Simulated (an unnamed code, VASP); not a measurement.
## AlN in two plane-wave programs

One calculation is typed for both programs; each brings its own data sets. How far apart do they land? The cell is taken from a series of runs on this material, whose earlier steps may have relaxed, scaled, displaced or heated it; both programs get it as it stands.

Calculated with the unnamed code; plane waves, with VASP 6.6.1 beside it; PBE.

**1. The structure**

The structure is tetragonal, space group I-4m2 (No. 119). The conventional cell has a = 3.147 Å, b = 3.147 Å, c = 4.270 Å, α = 90.00°, β = 90.00°, γ = 90.00°. N has 4 Al at 1.90 Å nearest. Nearest to Al lie 4 N at 1.90 Å. Farther neighbours and most contacts between anions are not listed.

**2. The unnamed code: zone-centre phonons, PBE, pair 1**

The unnamed code runs on its PAW soft_1 files.

Second derivatives magnify differences that forces hide, and they need a tight electronic threshold.

File input.yaml:

```yaml
crystal:
  lattice:
    - [0.0, 2.2252483124, 2.1352204783]
    - [2.2252483124, 0.0, 2.1352204783]
    - [2.2252483124, 2.2252483124, 0.0]
  atoms:
    - { symbol: "N", position: [0.25, 0.25, 0.25] }
    - { symbol: Al, position: [0.0, 0.0, 0.0] }
kpoints:
  mp_grid: { grid: [12, 12, 12] }
hamiltonian:
  xc: pbe
  pseudopotentials: { kind: paw, paw: { folder: soft_1 } }
scf:
  occupations: { method: fixed }
output:
  eigenvalues: true
phonons:
  method: dfpt
  dielectric: true
  rigid_motions: translations
```

Run with:

```bash
> dft run input.yaml --threads 4 --pin off --max-ram 10240MiB --backend cpu --events-out ev --progress --plain --runs-dir out
```

Numbers of over 12 decimals in the logs are rounded to 6 here.

Log:

```text
Engine: dft, aarch64-unknown-linux-gnu
Pseudopotentials: kind: paw
Pseudopotential: N, paw, valence charge 5, recommended cutoff 420 eV (normal), soft_1/N.paw
Pseudopotential: Al, paw, valence charge 3, recommended cutoff 420 eV (normal), soft_1/Al.paw
Functional definition: PBE
  parameter kappa = 0.804
  parameter beta = 0.066725
  exchange = pbe_x(kappa = kappa, mu = beta*pi^2/3)
  correlation = pbe_c(beta = beta)
Crystal: 2 atoms, lattice volume = 21.146 Å³
Basis set: ecut = 420 eV, 411 PW (Γ), exchange–correlation on 48×48×48 points (8 copies of the dense FFT grid, shifted against one another)
Bands: 8, of which v1, the nominal top of the filled ones, is band 4 counted from 1 (3 counted from 0)
Symmetry: 8 space group operations
k-points: 868 of 1728 (irreducible under 1 space group operation, time reversal used)
Non-local potential: N, projectors of the file, l = 0: 2, l = 1: 2, l = 2: 1
Non-local potential: Al, projectors of the file, l = 0: 2, l = 1: 2, l = 2: 1
PAW form: soft (Blöchl's): semilocal exchange-correlation on the pseudo side does not see the compensation charge
PAW one-centre angular grid: N, 110 points (default); XC on 64 Gauss nodes
PAW one-centre angular grid: Al, 110 points (default); XC on 64 Gauss nodes
Initial density: superposition of atomic densities (chi_scale 0.1, normalization cell, long waves kept (reshape's long-wave potential 0.00 eV rms))
Initial wavefunctions: pseudopotential atomic-orbital guess
Functional: x = pbe(κ = 0.804, μ = 0.219515), c = pbe(β = 0.066725)
SCF iter   1: F=—  HF=-925.621245 eV  |F-HF|=—  |Δ(HF+E_count)|=         —  Δρ=1.37e-1  dr2=4.86e0  ethr=3.10e-3  ⟨swp⟩=4.0  Hψ=44839  notcnv=0  defer=123
preconditioner: auto → none  [insulator: Δε(μ)=5.206 eV  Ē_g=16.397 eV  n_scr=0 (ndim 8)  ℏωp=22.8 eV  f_vac=0.000  ε∞_Penn≈2.9]
SCF iter   2: F=—  HF=-924.430466 eV  |F-HF|=—  |Δ(HF+E_count)|=    1.19e0  Δρ=7.78e-2  dr2=7.80e-1  ethr=3.10e-3  ⟨swp⟩=2.8  Hψ=21714  notcnv=0  defer=1325
SCF iter   3: F=—  HF=-924.213506 eV  |F-HF|=—  |Δ(HF+E_count)|=   2.17e-1  Δρ=2.32e-2  dr2=5.78e-2  ethr=3.10e-3  ⟨swp⟩=2.4  Hψ=15237  notcnv=0  defer=1509
SCF iter   4: F=—  HF=-924.206772 eV  |F-HF|=—  |Δ(HF+E_count)|=   6.73e-3  Δρ=1.34e-3  dr2=1.79e-4  ethr=7.22e-4  ⟨swp⟩=2.0  Hψ=10178  notcnv=0  defer=1734
SCF iter   5: F=—  HF=-924.206715 eV  |F-HF|=—  |Δ(HF+E_count)|=   5.67e-5  Δρ=4.05e-4  dr2=8.78e-6  ethr=2.23e-6  ⟨swp⟩=2.8  Hψ=11223  notcnv=0  defer=1734
SCF iter   6: F=—  HF=-924.206717 eV  |F-HF|=—  |Δ(HF+E_count)|=   2.24e-6  Δρ=2.73e-5  dr2=9.23e-8  ethr=1.10e-7  ⟨swp⟩=2.0  Hψ=9888  notcnv=0  defer=83
SCF iter   7: F=—  HF=-924.206718 eV  |F-HF|=—  |Δ(HF+E_count)|=   2.54e-7  Δρ=3.96e-6  dr2=1.83e-9  ethr=1.15e-9  ⟨swp⟩=2.9  Hψ=11259  notcnv=0  defer=40
SCF iter   8: F=-924.206718 eV  HF=-924.206718 eV  |F-HF|=3.07e-12  |Δ(HF+E_count)|=   3.56e-9  Δρ=2.19e-7  dr2=5.87e-12  ethr=1.25e-12  ⟨swp⟩=6.9  Hψ=38485  notcnv=0
SCF 1 converged in 8 iterations: F = -924.206718 eV  dr2 = 5.87e-12
  greatest PAW one-centre occupation: 0.789 electrons in one spin orbital (limit 2), on the N atom at site 0 (counted from 0), in its partial waves of l = 0
NSCF: frozen V_eff on 3 k-points
DFPT response loops at Γ: preconditioner auto → none (the input reference at scf.mixing.eps_inf says where Resta's filter doesn't serve); β = 0.50; Broyden in place of MSR1
SCF converged after 8 iterations
Free energy (F): -924.206718 eV
Harris-Foulkes:  -924.206718 eV  (|F-HF|=3.07e-12)
Internal energy: -924.206718 eV  (E = F + TS)
E sigma→0 (E₀):  -924.206718 eV
Fermi energy:    6.921442 eV
--- Per-component energies (eV) ---
  E_band       = 14.357582
  E_kinetic    = 156.059581
  E_local      = -210.379717  (includes V_loc(G=0)·N_el)
  E_nonlocal   = 44.532425
  E_hartree    = 77.457913
  E_xc         = -98.868787
  E_vxc        = -106.747910  (∫ρ·V_xc dr)
  E_paw        = -597.800724  (= ΣΔE_a)
  E_vpaw       = -24.023455  (= ΣTr[D̂ρ^β])
  E_aug_tail   = 0.000859  (compensation charges beyond the density's cutoff)
  E_ewald      = -295.208269
  E_smearing   = -0.000000  (= −TS)
  E_closure    = 0.000000  (closes the sum)
  Σ components = -924.206718   (vs F -924.206718, Δ=0.00e0)
--- Band table (eV; the first three rows and the last of 868) ---
  k-point 0: bands = ["-8.0658", "6.7637", "6.7637", "6.9214", "10.8638", "19.2192", "19.2674", "19.2674"]
  k-point 1: bands = ["-7.9657", "6.2202", "6.7191", "6.8464", "11.3554", "18.9405", "19.3382", "19.3769"]
  k-point 2: bands = ["-7.6759", "4.9713", "6.6013", "6.7671", "12.2962", "18.2788", "19.2580", "19.5687"]
  k-point 867: bands = ["-6.0652", "1.0348", "6.1744", "6.4988", "13.9998", "16.5842", "17.4952", "18.3239"]
--- Phonons (Γ-DFPT): 4 representative perturbations + reference, on 868 of 1728 k-points (Σ response iterations 12) ---
  k mesh reduced under 1 symmetry operation, with k and −k counted as one. Each operation leaves every solved perturbation unchanged. A smaller set is not considered because the run solves the response to a homogeneous field
  ASR residual: 8.444e-5 → 0.000e0 eV/Å²; symmetrization residual: 1.100e-6 eV/Å²
  ASR residual per site (eV/Å²): 8.44e-5 4.71e-5
  Γ frequencies (cm⁻¹): 0.00 0.00 0.00 628.79 648.22 648.22
  ε∞ (high-frequency dielectric tensor):
        4.602130    -0.000000    -0.000000
        0.000000     4.602130    -0.000000
        0.000000     0.000000     4.641883
  ε⁰ (static dielectric tensor: ions relaxed, cell fixed):
        8.537052    -0.000000    -0.000000
        0.000000     8.537052    -0.000000
        0.000000    -0.000000     8.740402
  ε⁰ − ε∞ (ionic part):
        3.934922    -0.000000     0.000000
       -0.000000     3.934922    -0.000000
        0.000000    -0.000000     4.098518
  softest optical mode at Γ: 628.79 cm⁻¹; the repairs (sum rule, projections) moved no ω² at Γ by more than (1.33 cm⁻¹)²
  Born effective charges Z* (e; rows j = field, columns β = displacement):
    site 0:
        -2.55958    0.00000    0.00000
         0.00000   -2.55958    0.00000
        -0.00000    0.00000   -2.53394
    site 1:
         2.55958   -0.00000    0.00000
        -0.00000    2.55958   -0.00000
         0.00000   -0.00000    2.53394
  Z* charge neutrality: 9.845e-6 e pre-enforcement
  k-mesh period / interband length: 37.0 Å / 1.79 Å = 20.72 at k = (0.0000, 0.0000, 0.0000), direct gap 3.942 eV — 14 or more, which is no proof of convergence
  optical modes at Γ without the LO–TO term, one row a degenerate level:
      ω (cm⁻¹)  modes    IR ((D/Å)²/amu)
        628.79      1            16.0659
        648.22      2            32.7853
  optical modes at Γ + LO–TO along q̂ = [1.0000, 0.0000, 0.0000]:
      ω (cm⁻¹)  modes    IR ((D/Å)²/amu)
        628.79      1            16.0659
        648.22      1            16.3926
        882.87      1            16.3926
  optical modes at Γ + LO–TO along q̂ = [0.0000, 1.0000, 0.0000]:
      ω (cm⁻¹)  modes    IR ((D/Å)²/amu)
        628.79      1            16.0659
        648.22      1            16.3926
        882.87      1            16.3926
  optical modes at Γ + LO–TO along q̂ = [0.0000, 0.0000, 1.0000]:
      ω (cm⁻¹)  modes    IR ((D/Å)²/amu)
        648.22      2            32.7853
        862.83      1            16.0659
```

Run time: 18 s. Hardware: 4 threads of Arm Neoverse V2, shared host; peak memory 0.72 GiB.

Reading the cycles: dr2 is the Hartree energy of the density residual (eV), the measure of convergence; HF is the Harris–Foulkes estimate of the energy, which meets the free energy F at convergence.

(Continued in part 2 of 3.)

[Lines on the potential files, build, host, timing and source positions are cut from VASP's logs without a mark.]

[Logs are printed without paths, hosts, clocks, repeated set-up lines and the standing remarks that a program may print on its own settings, such as how far it seeks lower states.]

[Hosts, paths, dates, database ids (printed as entryN), source tags and the programs' standing remarks are cut or masked in the printed files.]

[VASP runs that did not converge can be left out without a line of their own.]
